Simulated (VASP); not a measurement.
# V4P4O19 (a cell with a defect) in VASP: notebook

Runs on V4P4O19 (a cell with a defect). Level: HSE06. Tasks: single point.

Everything below comes from runs of VASP 6.6.1. Logs are shortened: lines on timing, memory, paths and dates and some standing lists are left out, and cuts for length are marked.

## (1) The cell of the first run

The cell holds a defect, 27 atoms: a = 7.231 Å, b = 7.011 Å, c = 7.268 Å, α = 90.00°, β = 116.42°, γ = 90.00°.

## (2) Single point, HSE06

POSCAR

```
V4P4O19
1.0
    7.2313535300      0.0000000000      0.0231587300
    0.0000000000      7.0112621600      0.0000000000
   -3.2540769700      0.0000000000      6.4985597700
V P O
4 4 19
Direct
    0.1849457900      0.7311468500      0.4808880700
    0.7233084400      0.2223966800      0.4721789100
    0.2023568200      0.2607868500      0.9592892400
    0.7136054000      0.8101463100      0.9716340500
   -0.0167190400      0.8740491600      0.7673903500
    0.4914770400      0.3853309200      0.7490058700
    0.0281254100      0.1209948300      0.2640381100
    0.5604621800      0.5565385500      0.1542727000
    0.1550183300      0.0013021200      0.9265880900
    0.6309413900      0.5077808700      0.9632841500
    0.3635043400      0.5331009100      0.5826925900
    0.8059839500      0.9865955100      0.6028803900
    0.3357165800      0.4962751500      0.0677612600
    0.8368591100      0.0303464000      0.0789596400
    0.1966174500      0.9694330700      0.3928734600
    0.7000516100      0.4765647500      0.3648474300
    0.9484030100      0.2094909000      0.4061946100
    0.1256305600      0.2651893400      0.1770281900
    0.5950944000      0.7717623000      0.1524369600
    0.0876502000      0.7508671700      0.6619673800
    0.6291614300      0.2887380900      0.6709197600
    0.3734744900      0.2476261300      0.8187666300
    0.9023089800      0.7336366700      0.8784025800
   -0.0038807000      0.6577209100      0.2796688900
    0.5272989500      0.1526427000      0.2761009700
    0.0016609300      0.3322055700      0.7704841800
    0.5189121700      0.8695197300      0.7691395500
```

INCAR.step1

```
SYSTEM = V4P4O19
PREC = Accurate ; ENCUT = 520
EDIFF = 1E-5 ; ISMEAR = 0
SIGMA = 0.01 ; LREAL = Auto
LASPH = .TRUE. ; NELM = 80
ALGO = Normal ; ISIF = 2
LWAVE = .TRUE. ; GGA = PE
NELECT = 184.0 ; NBANDS = 112
LUSENCCL = .FALSE.
```

INCAR.step2

```
SYSTEM = V4P4O19
PREC = Accurate ; ENCUT = 520
EDIFF = 1E-6 ; ISMEAR = 0
SIGMA = 0.01 ; LREAL = Auto
LASPH = .TRUE. ; NELM = 80
ALGO = Normal ; ISIF = 2
LWAVE = .FALSE. ; LCHARG = .TRUE.
GGA = PE ; LHFCALC = .TRUE.
HFSCREEN = 0.2079 ; PRECFOCK = Fast
LELF = .TRUE. ; LVHAR = .TRUE.
ISTART = 1 ; NELECT = 184.0
NBANDS = 112 ; LUSENCCL = .FALSE.
```

KPOINTS

```
Automatic mesh
0
Gamma
  1 1 1
  0.25 0.25 0.25
```

Potentials or basis: VASP PAW PBE potentials, release 64 (V_sv, P, O).

The run is started by

```bash
cat potpaw_PBE.64/V_sv/POTCAR potpaw_PBE.64/P/POTCAR potpaw_PBE.64/O/POTCAR > POTCAR
cp INCAR.step1 INCAR
mpirun -np 1 vasp_std > vasp.out
cp INCAR.step2 INCAR
mpirun -np 1 vasp_std > vasp.out
```

OUTCAR:

```text
SYSTEM = V4P4O19
   PREC = Accurate
   ENCUT = 520
   EDIFF = 1E-6
   ISMEAR = 0
   LREAL = Auto
   LASPH = .TRUE.
   NELM = 80
   ISIF = 2
   GGA = PE
   LHFCALC = .TRUE.
   HFSCREEN = 0.2079
   PRECFOCK = Fast
   ISTART = 1
   NELECT = 184.0

 ion  position               nearest neighbor table
   1  0.185  0.731  0.481-  24 1.58  20 1.75  15 1.80  11 1.81
   2  0.723  0.222  0.472-  25 1.58  12 1.87  17 1.89  21 1.91  16 1.92  26 2.34
   3  0.202  0.261  0.959-  26 1.57   9 1.85  18 1.90  13 1.90  22 1.93
   4  0.714  0.810  0.972-  27 1.57  14 1.78  23 1.85  19 1.88  10 2.20   8 2.73
   5  0.983  0.874  0.767-  12 1.53  23 1.54   9 1.55  20 1.55
   6  0.491  0.385  0.749-  21 1.51  22 1.52  11 1.55  10 1.67
   7  0.028  0.121  0.264-  17 1.52  18 1.52  14 1.57  15 1.57
   8  0.560  0.557  0.154-  16 1.52  13 1.52  19 1.53  10 1.71   4 2.73
   9  0.155  0.001  0.927-   5 1.55   3 1.85
  10  0.631  0.508  0.963-   6 1.67   8 1.71   4 2.20
  11  0.364  0.533  0.583-   6 1.55   1 1.81
  12  0.806  0.987  0.603-   5 1.53   2 1.87
  13  0.336  0.496  0.068-   8 1.52   3 1.90
  14  0.837  0.030  0.079-   7 1.57   4 1.78
  15  0.197  0.969  0.393-   7 1.57   1 1.80
  16  0.700  0.477  0.365-   8 1.52   2 1.92
  17  0.948  0.209  0.406-   7 1.52   2 1.89
  18  0.126  0.265  0.177-   7 1.52   3 1.90
  19  0.595  0.772  0.152-   8 1.53   4 1.88
  20  0.088  0.751  0.662-   5 1.55   1 1.75
  21  0.629  0.289  0.671-   6 1.51   2 1.91
  22  0.373  0.248  0.819-   6 1.52   3 1.93
  23  0.902  0.734  0.878-   5 1.54   4 1.85
  24  0.996  0.658  0.280-   1 1.58
  25  0.527  0.153  0.276-   2 1.58
  26  0.002  0.332  0.770-   3 1.57   2 2.34
  27  0.519  0.870  0.769-   4 1.57

  LATTYP: Found a simple monoclinic cell.
 ALAT       =     7.2313906133
 B/A-ratio  =     0.9695593192
 C/A-ratio  =     1.0050290017
 COS(beta)  =    -0.4448756797

  Lattice vectors:

 A1 = (   7.2313535300,   0.0000000000,   0.0231587300)
 A2 = (   0.0000000000,   7.0112621600,   0.0000000000)
 A3 = (  -3.2540769700,   0.0000000000,   6.4985597700)

Analysis of symmetry for initial positions (statically):
=====================================================================
 Subroutine PRICEL returns:
 Original cell was already a primitive cell.

 Routine SETGRP: Setting up the symmetry group for a
 simple monoclinic supercell.

 Subroutine GETGRP returns: Found  1 space group operations
 (whereof  1 operations were pure point group operations)
[... 163 lines left out ...]
     AMIX_MAG =   1.60;   BMIX_MAG =  1.00
  volume/ion in A,a.u.               =      12.22        82.48
  Fermi-wavevector in a.u.,A,eV,Ry     =   1.347425  2.546263 24.702102  1.815553
  Thomas-Fermi vector in A             =   2.475176
   LORBIT       =      0    0 simple, 1 ext, 2 COOP (PROOUT), +10 PAW based schemes
   GGA     = PE    functional components
   LHFCALC =     T    Hartree Fock is set to
   PRECFOCK=fast      Normal, Fast or Accurate (Low or Medium for compatibility)
   ENCUT4O =  -1.0   cutoff for four orbital integrals eV
   NKREDX  =     1    reduce k-point grid by
   NKREDY  =     1    reduce k-point grid by
   NKREDZ  =     1    reduce k-point grid by
   AEXX    =    0.2500 exact exchange contribution
   HFSCREEN=    0.2079 screening length (either q_TF or 0.3 A-1)
   HFSCREENC=   0.2079 screening length for correlation (either q_TF or 0.3 A-1)
   ENCUTFOCK=  -1.0 apply spherical cutoff to Coloumb kernel
   IVDW    =     0    specifies the selected vdW correction
   LEPSILON=     F    determine dielectric tensor
   LRPA    =     F    only Hartree local field effects (RPA)
 non-spin polarized calculation
 Gauss-broadening in eV      SIGMA  =   0.01
  energy-cutoff  :      520.00
  volume of cell :      330.01
 maximum number of plane-waves:      8892
 NGX is ok and might be reduce to    54
  NGX = 28; NGY = 28; NGZ = 30

 number of electron     183.9999992 magnetization

 Free energy of the ion-electron system (eV)
  ---------------------------------------------------
  ext. energy  EPLUGINS =         0.00000000
  ---------------------------------------------------
  free energy    TOTEN  =      -271.36688366 eV

  energy without entropy =     -271.36688366  energy(sigma->0) =     -271.36688366

 E-fermi :   0.0477     XC(G=0):  -7.9341

 val. band max:       -0.1439644498   @ k =   0.2500   0.2500   0.2500
 cond. band min:       3.7484631696   @ k =  -0.2500   0.2500  -0.2500
 fundamental gap:      3.8924276194
 Fermi energy:         0.0477212128

 k-point     1 :       0.2500    0.2500    0.2500
  band No.  band energies     occupation
      1     -69.1863      2.00000
      2     -69.1699      2.00000
      3     -69.1271      2.00000
      4     -69.0466      2.00000
      5     -41.5303      2.00000
      6     -41.5109      2.00000
[... 96 lines left out ...]
    103       5.1661      0.00000
    104       5.2316      0.00000

 k-point     2 :      -0.2500    0.2500   -0.2500
  band No.  band energies     occupation
      1     -69.1863      2.00000
      2     -69.1699      2.00000
      3     -69.1271      2.00000
      4     -69.0466      2.00000
      5     -41.5303      2.00000
      6     -41.5109      2.00000
[... 96 lines left out ...]
    103       5.1632      0.00000
    104       5.2392      0.00000
 [bands above 104 left out]

------------------------ aborting loop because EDIFF is reached ----------------------------------------

  FORCE on cell =-STRESS in cart. coord.  units (eV):
  Direction    XX          YY          ZZ          XY          YZ          ZX
  --------------------------------------------------------------------------------------
  -------------------------------------------------------------------------------------
  Total      -21.9306798    -20.1384910    -32.5009002     -0.0543215      1.7358181     -0.4984348
  in kB     -106.4716211    -97.7706937   -157.7891593     -0.2637262      8.4272522     -2.4198594
  external PRESSURE =    -120.6771580 kB  Pullay stress =       0.0000000 kB

 VOLUME and BASIS-vectors are now :
 -----------------------------------------------------------------------------
  energy-cutoff  :      520.00
  volume of cell :      330.01
      direct lattice vectors                 reciprocal lattice vectors
     7.231353530  0.000000000  0.023158730     0.138065291 -0.000000000  0.069134562
     0.000000000  7.011262160  0.000000000     0.000000000  0.142627672 -0.000000000
    -3.254076970  0.000000000  6.498559770    -0.000492019  0.000000000  0.153633877

 POSITION                                       TOTAL-FORCE (eV/Angst)
 -----------------------------------------------------------------------------------
     -0.22744      5.12626      3.12936        -0.433243     -0.137352     -0.613761
      3.69399      1.55928      3.08523        -0.356802     -0.302851     -0.604783
     -1.65829      1.82844      6.23868        -0.539572      0.183301     -0.644217
      1.99856      5.68015      6.33075        -0.240217      0.408104     -0.574910
      4.61330      6.12819      5.00970         0.125197     -0.073600     -0.081250
      1.11672      2.70166      4.87884         0.165396     -0.224427     -0.228038
[... 19 lines left out ...]
     -2.49520      2.32918      5.00708         0.495112     -0.211821      0.721470
      1.24960      6.09643      5.01032         0.403139     -0.227973      0.679517
 -----------------------------------------------------------------------------------
    total drift:                                0.013169     -0.014543      0.004052

  FREE ENERGIE OF THE ION-ELECTRON SYSTEM (eV)
  ---------------------------------------------------
  free  energy   TOTEN  =      -271.3668836578 eV

  energy  without entropy=     -271.3668836578  energy(sigma->0) =     -271.36688366
```

OUTCAR.step1:

```text
SYSTEM = V4P4O19
   PREC = Accurate
   ENCUT = 520
   EDIFF = 1E-5
   ISMEAR = 0
   LREAL = Auto
   LASPH = .TRUE.
[... 496 lines left out ...]
      1.11672      2.70166      4.87884         0.090511     -0.061459     -0.097752
[... 19 lines left out ...]
     -2.49520      2.32918      5.00708        -0.416704      0.377189     -0.600856
      1.24960      6.09643      5.01032        -0.399553      0.279071     -0.747190
 -----------------------------------------------------------------------------------
    total drift:                                0.013264     -0.003914      0.006718

  FREE ENERGIE OF THE ION-ELECTRON SYSTEM (eV)
  ---------------------------------------------------
  free  energy   TOTEN  =      -217.3346164282 eV

  energy  without entropy=     -217.3346164282  energy(sigma->0) =     -217.33461643
```

OSZICAR.step1:

```text
N       E                     dE             d eps       ncg     rms          rms(c)
DAV:   1     0.204583217039E+04    0.20458E+04   -0.10498E+05   464   0.165E+03
DAV:   2    -0.523843971694E+02   -0.20982E+04   -0.20069E+04   504   0.456E+02
DAV:   3    -0.267844393054E+03   -0.21546E+03   -0.21380E+03   496   0.159E+02
[... 12 lines left out ...]
DAV:  16    -0.217335427230E+03    0.13511E-02   -0.15121E-03   520   0.247E-01    0.345E-01
DAV:  17    -0.217334767950E+03    0.65928E-03   -0.70249E-04   504   0.182E-01    0.126E-01
DAV:  18    -0.217334648130E+03    0.11982E-03   -0.12589E-04   512   0.769E-02    0.571E-02
DAV:  19    -0.217334625487E+03    0.22643E-04   -0.24026E-05   352   0.338E-02    0.320E-02
DAV:  20    -0.217334616428E+03    0.90591E-05   -0.35537E-05   400   0.381E-02
   1 F= -.21733462E+03 E0= -.21733462E+03  d E =-.350086E-29
```

It took 4.9 min on 1 × NVIDIA H100 80GB with 1 thread of Intel Xeon Platinum 8481C at 2.70GHz (Sapphire Rapids), shared host; peak memory 1.3 GiB.

Results:

- Free energy: -271.3669 eV
- Largest force: 0.900 eV/Å

Forces in eV/Å, atoms in the order of the input:
```
V   -0.433 -0.137 -0.614
V   -0.357 -0.303 -0.605
V   -0.540  0.183 -0.644
V   -0.240  0.408 -0.575
P    0.125 -0.074 -0.081
P    0.165 -0.224 -0.228
P   -0.066  0.224  0.043
P   -0.261  0.152  0.128
O   -0.320 -0.176 -0.452
O   -0.450 -0.120 -0.038
O   -0.028 -0.365  0.593
O    0.396 -0.243  0.508
O    0.782  0.142  0.295
O    0.290 -0.004  0.438
O   -0.387  0.146 -0.298
O   -0.218  0.150 -0.741
O    0.381 -0.297 -0.448
O   -0.385 -0.526  0.180
O    0.041 -0.735 -0.118
O   -0.240  0.279  0.146
O   -0.662  0.379  0.223
O    0.454  0.552 -0.170
O    0.183  0.556 -0.319
O    0.439  0.262  0.686
O    0.431  0.212  0.691
O    0.495 -0.212  0.721
O    0.403 -0.228  0.680
```

Levels at points of the mesh, in eV from the Fermi level:
```
           k point  band 90  band 91  band 92  band 93  band 94  band 95
(0.25, 0.25, 0.25)    -0.49    -0.41    -0.19     3.76     3.83     4.02
```

Caveat: the cell carries a net charge on a neutralising background, which shifts energy and pressure; the cell is charged against a uniform background, so pressure and absolute levels hang on convention; the PAW data sets were made with another functional, which shifts forces and pressure a little.

## (3) Single point, HSE06

POSCAR

```
V4P4O19
1.0
    7.2313535300      0.0000000000      0.0231587300
    0.0000000000      7.0112621600      0.0000000000
   -3.2540769700      0.0000000000      6.4985597700
V P O
4 4 19
Direct
    0.1880979200      0.7254171600      0.4648980400
    0.7281378000      0.2378476200      0.4818892800
    0.2061854900      0.2463559200      0.9652257100
    0.7149179800      0.7862048700      0.9617796200
   -0.0107259300      0.8734571600      0.7522299900
    0.5060795800      0.3990666400      0.7619827200
    0.0159755500      0.1206028300      0.2563543900
    0.5467630700      0.6358307600      0.2643174400
    0.1667345900     -0.0001289500      0.9159576800
    0.6583101700      0.5288045100      0.9368410500
    0.3445939500      0.5145514400      0.5798615900
    0.8148015400      0.9918449200      0.5909682500
    0.3244819300      0.6083178400      0.2039483700
    0.8404646200      0.0176712300      0.0754270200
    0.1863127300      0.9753060900      0.3982268500
    0.7101544900      0.5148258300      0.4275715700
    0.9312340000      0.2297139700      0.3858095400
    0.1250824400      0.2603649700      0.1717519800
    0.6165320500      0.7975776100      0.1763202100
    0.0982802700      0.7485390500      0.6566436300
    0.6180748300      0.2705377400      0.6745095600
    0.4032180400      0.2861430000      0.8759280400
    0.9111185100      0.7403369000      0.8679269600
   -0.0106293700      0.6573906700      0.2717364400
    0.5276785900      0.1837662500      0.2805362400
    0.0086071400      0.3214070300      0.7726511300
    0.5214421600      0.8526969700      0.7604530900
```

INCAR.step1

```
PREC = Accurate
ENCUT = 520
EDIFF = 1E-5
ISMEAR = 0
SIGMA = 0.01
LREAL = Auto
LASPH = True
NELM = 80
ALGO = Normal
ISIF = 2
LWAVE = True
NBANDS = 112
GGA = PE
NELECT = 184.0
LUSENCCL = False
```

INCAR.step2

```
PREC = Accurate
ENCUT = 520
EDIFF = 1E-7
ISMEAR = 0
SIGMA = 0.01
LREAL = Auto
LASPH = True
NELM = 80
ALGO = Normal
ISIF = 2
LWAVE = False
LCHARG = True
GGA = PE
LHFCALC = True
HFSCREEN = 0.2079
PRECFOCK = Fast
LELF = True
LVHAR = True
NBANDS = 112
ISTART = 1
NELECT = 184.0
LUSENCCL = False
```

KPOINTS is that of step 2.

Potentials or basis: VASP PAW PBE potentials, release 64 (V_sv, P, O).

The run is started by

```bash
cat potpaw_PBE.64/V_sv/POTCAR potpaw_PBE.64/P/POTCAR potpaw_PBE.64/O/POTCAR > POTCAR
cp INCAR.step1 INCAR
mpirun -np 1 vasp_std > vasp.out
cp INCAR.step2 INCAR
mpirun -np 1 vasp_std > vasp.out
```

It took 3.8 min on 1 × NVIDIA H100 80GB with 1 thread of Intel Xeon Platinum 8481C at 2.70GHz (Sapphire Rapids), shared host; peak memory 1.3 GiB.

It converged, with:

```yaml
Free_energy: -269.8732 eV
Largest_force: 1.245 eV/Å
```

Forces in eV/Å, atoms in the order of the input:
```
V   -0.510 -0.204 -0.574
V   -0.422 -0.405 -0.581
V   -0.406 -0.159 -0.795
V   -0.233  0.265 -0.628
P    0.043 -0.176  0.007
P    0.074 -0.092  0.020
P   -0.111  0.131 -0.040
P   -0.118  0.173  0.074
O   -0.315  0.004 -0.340
O   -0.236 -0.196 -0.506
O    0.158 -0.184  0.603
O    0.383 -0.276  0.528
O    1.190  0.177  0.320
O    0.345  0.188  0.529
O   -0.345  0.144 -0.327
O   -0.483  0.511 -0.765
O    0.379 -0.309 -0.348
O   -0.278 -0.434  0.106
O   -0.519 -0.906  0.288
O   -0.337  0.361  0.110
O   -0.388  0.446  0.076
O    0.183  0.377 -0.193
O    0.244  0.530 -0.377
O    0.443  0.225  0.676
O    0.426  0.212  0.732
O    0.440 -0.196  0.706
O    0.391 -0.207  0.697
```

Levels at points of the mesh, in eV from the Fermi level:
| k point | band 88 | band 89 | band 90 | band 91 | band 92 | band 93 | band 94 | band 95 | band 96 | band 97 |
| --- | --- | --- | --- | --- | --- | --- | --- | --- | --- | --- |
| (0.25, 0.25, 0.25) | -0.50 | -0.38 | -0.35 | -0.29 | -0.10 | 3.51 | 3.92 | 4.00 | 4.14 | 4.18 |

Caveat: the cell carries a net charge on a neutralising background, which shifts energy and pressure; the cell is charged against a uniform background, so pressure and absolute levels hang on convention; the PAW data sets were made with another functional, which shifts forces and pressure a little.
